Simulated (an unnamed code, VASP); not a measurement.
# GaSb: VASP beside the unnamed code, part 2 of 2

One calculation is typed for both programs; each brings its own data sets and cutoff. How far apart do they land? The cell is taken from a series of runs on this material, whose earlier steps may have relaxed, scaled, displaced or heated it; both programs get it as it stands.

VASP 6.6.1 and the unnamed code.

So far: Set-up; VASP: single point, PBE.

## (3) the unnamed code: single point, PBE

Level of this step: the unnamed code beside VASP: Kohn-Sham DFT, plane waves, PBE (unnamed code).

The unnamed code runs on its default PAW (the set named soft_2) files.

The same cell, functional, mesh and smearing now go to the unnamed code, which takes its cutoff from its data sets.

File input.yaml:

```yaml
crystal:
  lattice:
    - [8.6521585746, 0.0, 0.0]
    - [-4.3260792873, 7.4929891232, 0.0]
    - [0.0, 0.0, 22.4152861836]
  atoms:
    - { symbol: Sb, position: [0.5, 0.0, 0.34619232] }
    - { symbol: Sb, position: [0.5, 0.5, 0.34619232] }
    - { symbol: Sb, position: [0.0, 0.0, 0.34619232] }
    - { symbol: Sb, position: [0.0, 0.5, 0.34619232] }
    - { symbol: Sb, position: [0.66666667, 0.83333333, 0.516228117] }
    - { symbol: Sb, position: [0.66666667, 0.33333333, 0.516228117] }
    - { symbol: Sb, position: [0.16666667, 0.83333333, 0.516228117] }
    - { symbol: Sb, position: [0.16666667, 0.33333333, 0.516228117] }
    - { symbol: Ga, position: [0.16666667, 0.83333333, 0.38558764] }
    - { symbol: Ga, position: [0.16666667, 0.33333333, 0.38558764] }
    - { symbol: Ga, position: [0.66666667, 0.83333333, 0.38558764] }
    - { symbol: Ga, position: [0.66666667, 0.33333333, 0.38558764] }
    - { symbol: Ga, position: [0.33333333, 0.66666667, 0.5530426677] }
    - { symbol: Ga, position: [0.33333333, 0.16666667, 0.5530426677] }
    - { symbol: Ga, position: [0.83333333, 0.66666667, 0.5530426677] }
    - { symbol: Ga, position: [0.83333333, 0.16666667, 0.5530426677] }
hamiltonian:
  xc: pbe
  pseudopotentials: { kind: paw }
kpoints:
  mp_grid: { grid: [2, 2, 1] }
scf:
  occupations: { method: gaussian, width: 0.05 }
  n_extra_bands: 8
efield:
  axis: 3
  dipole_correction: true
  ramp_width: 0.04
output:
  forces: true
  eigenvalues: true
  write_density: true
  write_potential: true
  elf: true
  volumetric_format: npy
```

The run is started by

```console
$ dft run input.yaml --threads 8 --pin off --max-ram 18432MiB --backend cpu --events-out ev --progress --plain --runs-dir out
```

Numbers of over 12 decimals in the logs are rounded to 6 here.

Log:

```text
scf.n_extra_bands = 8 over 112 filled bands (N_el = 224.0): the run solves 120 bands
Engine: dft, aarch64-unknown-linux-gnu
Pseudopotentials: kind: paw
Pseudopotential: Sb, paw, valence charge 15, recommended cutoff 420 eV (normal), Sb.paw
Pseudopotential: Ga, paw, valence charge 13, recommended cutoff 420 eV (normal), Ga.paw
Functional definition: PBE
  parameter kappa = 0.804
  parameter beta = 0.066725
  exchange = pbe_x(kappa = kappa, mu = beta*pi^2/3)
  correlation = pbe_c(beta = beta)
Crystal: 16 atoms, lattice volume = 1453.195 Å³
Basis set: ecut = 420 eV, 28377 PW (Γ), exchange–correlation on 120×120×300 points (8 copies of the dense FFT grid, shifted against one another)
Bands: 120, of which v1, the nominal top of the filled ones, is band 112 counted from 1 (111 counted from 0)
Symmetry: 24 space group operations
Space group: P3m1 (ITA 156), of the structure as read, at distance tolerance 1.1e-4 Å
k-points: 2 of 4
Non-local potential: Sb, projectors of the file, l = 0: 2, l = 1: 2, l = 2: 2, l = 3: 2
Non-local potential: Ga, projectors of the file, l = 0: 2, l = 1: 2, l = 2: 3, l = 3: 1
PAW form: soft (Blöchl's): semilocal exchange-correlation on the pseudo side does not see the compensation charge
PAW one-centre angular grid: Sb, 590 points (default); XC on 64 Gauss nodes
PAW one-centre angular grid: Ga, 590 points (default); XC on 64 Gauss nodes
Initial density: superposition of atomic densities (neutral atoms: chi_scale 0, normalization atom), corrected by the library's trained network
Initial wavefunctions: pseudopotential atomic-orbital guess
Functional: x = pbe(κ = 0.804, μ = 0.219515), c = pbe(β = 0.066725)
SCF iter   1: F=—  HF=-82137.040880 eV  |F-HF|=—  |Δ(HF+E_count)|=         —  Δρ=2.54e-3  dr2=1.38e0  ethr=1.77e-3  p=0.341 e·Å  D=4.24e-2 V/Å  ΔV_dip=-0.95 eV  dr2_dipole=4.96e-1  V_vac-E_F(+/−)=3.78/4.73 eV  ⟨swp⟩=6.5  Hψ=971  notcnv=0
efield: sawtooth ramp at fractional position 0.9296 (placed from the atoms, in the widest stretch of the axis that holds none; the zero of the levels goes with the place), width 0.0400; the density the first Hamiltonian is built on has a dipole p = 0.341 e·Å; the dipole correction subtracts the counter field D = 4.24e-2 V/Å, which shifts the + side's vacuum level by -0.95 eV against the − side's; the planar-averaged density in the ramp window peaks in size at 1.5e-5 e/Å³
preconditioner: auto → Resta (q_TF=auto, 1.998 Å⁻¹)  ε∞=2.0  [insulator: Δε(μ)=0.468 eV  Ē_g=11.530 eV  σ=0.050 eV  W_gap=1.00  n_scr=188 (ndim 8)  ℏωp=11.7 eV  f_vac=0.630  D(μ)=0.00/eV (n_scr^D=0)  ε∞_Penn≈2.0  vacuum switching on, ρ_ref=9.6e-3 e/Å³]
SCF iter   2: F=—  HF=-82138.930682 eV  |F-HF|=—  |Δ(HF+E_count)|=    1.89e0  Δρ=1.37e-2  dr2=5.53e1  ethr=6.18e-4  p=1.076 e·Å  D=1.34e-1 V/Å  ΔV_dip=-3.00 eV  dr2_dipole=2.27e1  V_vac-E_F(+/−)=2.79/5.79 eV  ⟨swp⟩=3.0  Hψ=355  notcnv=0  defer=6  recentre
preconditioner: auto → LDOS  [insulator: Δε(μ)=0.096 eV  Ē_g=11.408 eV  σ=0.050 eV  W_gap=0.79  n_scr=188 (ndim 8)  ℏωp=11.7 eV  f_vac=0.631  D(μ)=22.93/eV (n_scr^D=126)  ε∞_Penn≈2.0  β→1.0]
SCF iter   3: F=—  HF=-82136.968300 eV  |F-HF|=—  |Δ(HF+E_count)|=    1.96e0  Δρ=1.97e-3  dr2=9.10e-1  ethr=6.18e-4  p=0.377 e·Å  D=4.70e-2 V/Å  ΔV_dip=-1.05 eV  dr2_dipole=3.24e-1  V_vac-E_F(+/−)=3.70/4.75 eV  ⟨swp⟩=3.0  Hψ=343  notcnv=0  defer=1
SCF iter   4: F=—  HF=-82136.903173 eV  |F-HF|=—  |Δ(HF+E_count)|=   6.51e-2  Δρ=1.54e-3  dr2=3.84e-1  ethr=4.06e-4  p=0.448 e·Å  D=5.57e-2 V/Å  ΔV_dip=-1.25 eV  dr2_dipole=1.25e-1  V_vac-E_F(+/−)=3.56/4.81 eV  ⟨swp⟩=1.0  Hψ=300  notcnv=0  defer=5
SCF iter   5: F=—  HF=-82136.889081 eV  |F-HF|=—  |Δ(HF+E_count)|=   1.41e-2  Δρ=1.82e-3  dr2=8.27e-1  ethr=1.71e-4  p=0.545 e·Å  D=6.78e-2 V/Å  ΔV_dip=-1.52 eV  dr2_dipole=2.96e-1  V_vac-E_F(+/−)=3.34/4.86 eV  ⟨swp⟩=2.0  Hψ=275  notcnv=0  defer=5
SCF iter   6: F=—  HF=-82136.872046 eV  |F-HF|=—  |Δ(HF+E_count)|=   1.70e-2  Δρ=5.41e-4  dr2=3.14e-2  ethr=1.71e-4  p=0.502 e·Å  D=6.25e-2 V/Å  ΔV_dip=-1.40 eV  dr2_dipole=8.67e-3  V_vac-E_F(+/−)=3.41/4.81 eV  ⟨swp⟩=1.5  Hψ=304  notcnv=0  defer=2
SCF iter   7: F=—  HF=-82136.872182 eV  |F-HF|=—  |Δ(HF+E_count)|=   1.36e-4  Δρ=2.51e-4  dr2=1.33e-2  ethr=1.40e-5  p=0.513 e·Å  D=6.39e-2 V/Å  ΔV_dip=-1.43 eV  dr2_dipole=4.65e-3  V_vac-E_F(+/−)=3.38/4.81 eV  ⟨swp⟩=2.0  Hψ=255  notcnv=0  defer=2
SCF iter   8: F=—  HF=-82136.872530 eV  |F-HF|=—  |Δ(HF+E_count)|=   3.48e-4  Δρ=2.80e-4  dr2=1.96e-2  ethr=5.92e-6  p=0.515 e·Å  D=6.41e-2 V/Å  ΔV_dip=-1.44 eV  dr2_dipole=6.99e-3  V_vac-E_F(+/−)=3.37/4.81 eV  ⟨swp⟩=1.0  Hψ=238  notcnv=0  defer=2
SCF iter   9: F=—  HF=-82136.872801 eV  |F-HF|=—  |Δ(HF+E_count)|=   2.70e-4  Δρ=3.13e-4  dr2=2.54e-2  ethr=5.92e-6  p=0.515 e·Å  D=6.41e-2 V/Å  ΔV_dip=-1.44 eV  dr2_dipole=8.91e-3  V_vac-E_F(+/−)=3.37/4.81 eV  ⟨swp⟩=1.0  Hψ=238  notcnv=0  defer=2
SCF iter  10: F=—  HF=-82136.872653 eV  |F-HF|=—  |Δ(HF+E_count)|=   1.48e-4  Δρ=2.81e-4  dr2=1.99e-2  ethr=5.92e-6  p=0.514 e·Å  D=6.40e-2 V/Å  ΔV_dip=-1.43 eV  dr2_dipole=6.88e-3  V_vac-E_F(+/−)=3.37/4.80 eV  ⟨swp⟩=1.0  Hψ=238  notcnv=0  defer=2
SCF iter  11: F=—  HF=-82136.872163 eV  |F-HF|=—  |Δ(HF+E_count)|=   4.89e-4  Δρ=1.23e-4  dr2=3.82e-3  ethr=5.92e-6  p=0.505 e·Å  D=6.29e-2 V/Å  ΔV_dip=-1.41 eV  dr2_dipole=1.35e-3  V_vac-E_F(+/−)=3.39/4.80 eV  ⟨swp⟩=2.0  Hψ=255  notcnv=0  defer=2
SCF iter  12: F=—  HF=-82136.872049 eV  |F-HF|=—  |Δ(HF+E_count)|=   1.15e-4  Δρ=4.41e-5  dr2=4.80e-4  ethr=1.70e-6  p=0.507 e·Å  D=6.31e-2 V/Å  ΔV_dip=-1.42 eV  dr2_dipole=1.69e-4  V_vac-E_F(+/−)=3.38/4.80 eV  ⟨swp⟩=1.0  Hψ=238  notcnv=0  defer=2
SCF iter  13: F=—  HF=-82136.871998 eV  |F-HF|=—  |Δ(HF+E_count)|=   5.07e-5  Δρ=4.25e-6  dr2=3.21e-6  ethr=2.14e-7  p=0.508 e·Å  D=6.33e-2 V/Å  ΔV_dip=-1.42 eV  dr2_dipole=1.16e-6  V_vac-E_F(+/−)=3.38/4.80 eV  ⟨swp⟩=1.0  Hψ=238  notcnv=0  defer=2
SCF iter  14: F=—  HF=-82136.872109 eV  |F-HF|=—  |Δ(HF+E_count)|=   1.11e-4  Δρ=9.90e-7  dr2=3.75e-8  ethr=4.46e-11  p=0.508 e·Å  D=6.33e-2 V/Å  ΔV_dip=-1.42 eV  dr2_dipole=2.93e-9  V_vac-E_F(+/−)=3.38/4.80 eV  ⟨swp⟩=14.5  Hψ=2122  notcnv=0
SCF iter  15: F=—  HF=-82136.872109 eV  |F-HF|=—  |Δ(HF+E_count)|=   3.83e-8  Δρ=1.00e-6  dr2=1.52e-7  ethr=1.67e-11  p=0.508 e·Å  D=6.33e-2 V/Å  ΔV_dip=-1.42 eV  dr2_dipole=5.26e-8  V_vac-E_F(+/−)=3.38/4.80 eV  ⟨swp⟩=2.0  Hψ=462  notcnv=0  recentre
SCF iter  16: F=-82136.872109 eV  HF=-82136.872109 eV  |F-HF|=7.20e-9  |Δ(HF+E_count)|=   1.03e-9  Δρ=3.23e-7  dr2=1.00e-8  ethr=1.67e-11  p=0.508 e·Å  D=6.33e-2 V/Å  ΔV_dip=-1.42 eV  dr2_dipole=2.94e-9  V_vac-E_F(+/−)=3.38/4.80 eV  ⟨swp⟩=6.0  Hψ=1636  notcnv=0
SCF 1 converged in 16 iterations: F = -82136.872109 eV  dr2 = 1.00e-8
  greatest PAW one-centre occupation: 0.995 electrons in one spin orbital (limit 2), on the Sb atom at site 7 (counted from 0), in its partial waves of l = 2
SCF converged after 16 iterations
Free energy (F): -82136.872109 eV
Harris-Foulkes:  -82136.872109 eV  (|F-HF|=7.20e-9)
Internal energy: -82136.851269 eV  (E = F + TS)
E sigma→0 (E₀):  -82136.861689 eV
Entropy (-TS):   -0.020840 eV (-1.303 meV/atom)
Fermi energy:    -0.342458 eV
Dipole field:    D = 0.063305 V/Å  (p = 0.508392 e·Å, saw-weighted, corrected)
Work function:   Φ+ = 3.3798 eV   Φ− = 4.7988 eV
Levels:          The Fermi level and band energies are counted from a zero that moves with the ramp; work functions are not
--- Per-component energies (eV) ---
  E_band       = -3884.425026
  E_kinetic    = 2572.380409
  E_local      = -157520.848495  (includes V_loc(G=0)·N_el)
  E_nonlocal   = 6287.518165
  E_hartree    = 76615.197337
  E_xc         = -1652.281164
  E_vxc        = -1221.759333  (∫ρ·V_xc dr)
  E_paw        = -52505.116178  (= ΣΔE_a)
  E_vpaw       = -7232.356312  (= ΣTr[D̂ρ^β])
  E_aug_tail   = -0.000890  (compensation charges beyond the density's cutoff)
  E_efield     = 0.016092  (sawtooth field / dipole correction)
  E_vefield    = 0.259672  (∫n·V_field dr)
  E_ewald      = 44066.283456
  E_smearing   = -0.020840  (= −TS)
  E_closure    = -0.000000  (closes the sum)
  Σ components = -82136.872109   (vs F -82136.872109, Δ=0.00e0)
--- Forces (eV/Å), atoms counted from 1 ---
  atom   1  Sb     0.00000000    -0.00000000     0.14372195
  atom   2  Sb     0.00000000    -0.00000000     0.14372195
  atom   3  Sb     0.00000000    -0.00000000     0.14372195
  atom   4  Sb     0.00000000    -0.00000000     0.14372195
  atom   5  Sb     0.00000000    -0.00000000     0.06734510
  atom   6  Sb     0.00000000    -0.00000000     0.06734510
  atom   7  Sb    -0.00000000    -0.00000000     0.06734510
  atom   8  Sb     0.00000000    -0.00000000     0.06734510
  atom   9  Ga    -0.00000000     0.00000000    -0.06737849
  atom  10  Ga     0.00000000     0.00000000    -0.06737849
  atom  11  Ga     0.00000000     0.00000000    -0.06737849
  atom  12  Ga    -0.00000000     0.00000000    -0.06737849
  atom  13  Ga    -0.00000000     0.00000000    -0.14370057
  atom  14  Ga    -0.00000000     0.00000000    -0.14370057
  atom  15  Ga     0.00000000     0.00000000    -0.14370057
  atom  16  Ga     0.00000000     0.00000000    -0.14370057
  max |Σ_I F_I| component: 4.80e-5 eV/Å
--- Band table (eV) ---
  k-point 0: bands = [... 108 lower, -1.4087, -1.4087, -0.3765, -0.3765, -0.1384, -0.0986, -0.0986, -0.0986, ... 4 higher]
  k-point 1: bands = [... 108 lower, -1.1551, -1.1551, -0.9162, -0.9162, -0.2863, -0.2863, 0.2325, 0.2325, ... 4 higher]
```

It took 13 s on 8 threads of Arm Neoverse N1, shared host; peak memory 2.3 GiB.

## (4) Comparison

Known differences besides the potentials themselves: the cutoff is 420 eV in the unnamed code and 650 eV in VASP; VASP leaves aspherical gradient terms in its spheres out (LASPH is not set), the unnamed code keeps them. Total energies have different zeros and are not compared.

Forces on 10 of the 16 atoms, those with the largest forces and the largest differences (eV/Å; atoms numbered as in POSCAR):

| atom | unnamed code x, y, z | VASP x, y, z |
| --- | --- | --- |
| Sb1 | 0.000, 0.000, 0.144 | 0.000, 0.000, 0.129 |
| Sb2 | 0.000, 0.000, 0.144 | 0.000, 0.000, 0.129 |
| Sb3 | 0.000, 0.000, 0.144 | 0.000, 0.000, 0.129 |
| Sb4 | 0.000, 0.000, 0.144 | 0.000, 0.000, 0.129 |
| Ga9 | 0.000, 0.000, -0.067 | 0.000, 0.000, -0.053 |
| Ga10 | 0.000, 0.000, -0.067 | 0.000, 0.000, -0.053 |
| Ga11 | 0.000, 0.000, -0.067 | 0.000, 0.000, -0.053 |
| Ga13 | 0.000, 0.000, -0.144 | 0.000, 0.000, -0.130 |
| Ga14 | 0.000, 0.000, -0.144 | 0.000, 0.000, -0.130 |
| Ga15 | 0.000, 0.000, -0.144 | 0.000, 0.000, -0.130 |

The forces differ by 8.1 meV/Å r.m.s., which is 14.2 % of the r.m.s. force of 0.06 eV/Å (both taken over all components).

## (5) Further runs

Further runs change the set-up of one program: the unnamed code's method, potentials or start, or VASP's data sets, cutoff or form of LDA. The table gives the unnamed code less VASP for each quantity, since a change that brings one quantity closer may part another.

| run | r.m.s. force difference (meV/Å) |
| --- | --- |
| as above | 8.1 |
| VASP with the data sets Sb and Ga_h | 8.0 |

## (6) What came out

```
r.m.s. force difference (single point, PBE) : 8.1 meV/Å
```

What this shows: The r.m.s. force difference is 8.1 meV/Å (single point, PBE), within the 12 meV/Å picked in this series as the mark of a large difference. For single point, PBE, no further run moves any of the tabulated differences by more than a quarter of its size. Such differences can come from data sets, numerical settings and the points named under the comparisons, not from the functional's error against experiment.

[Lines on the potential files, build, host, timing and source positions are cut from VASP's logs without a mark.]

[Logs are printed without paths, hosts, clocks, repeated set-up lines and the standing remarks that a program may print on its own settings, such as how far it seeks lower states.]

[Hosts, paths, dates, database ids (printed as entryN), source tags and the programs' standing remarks are cut or masked in the printed files.]
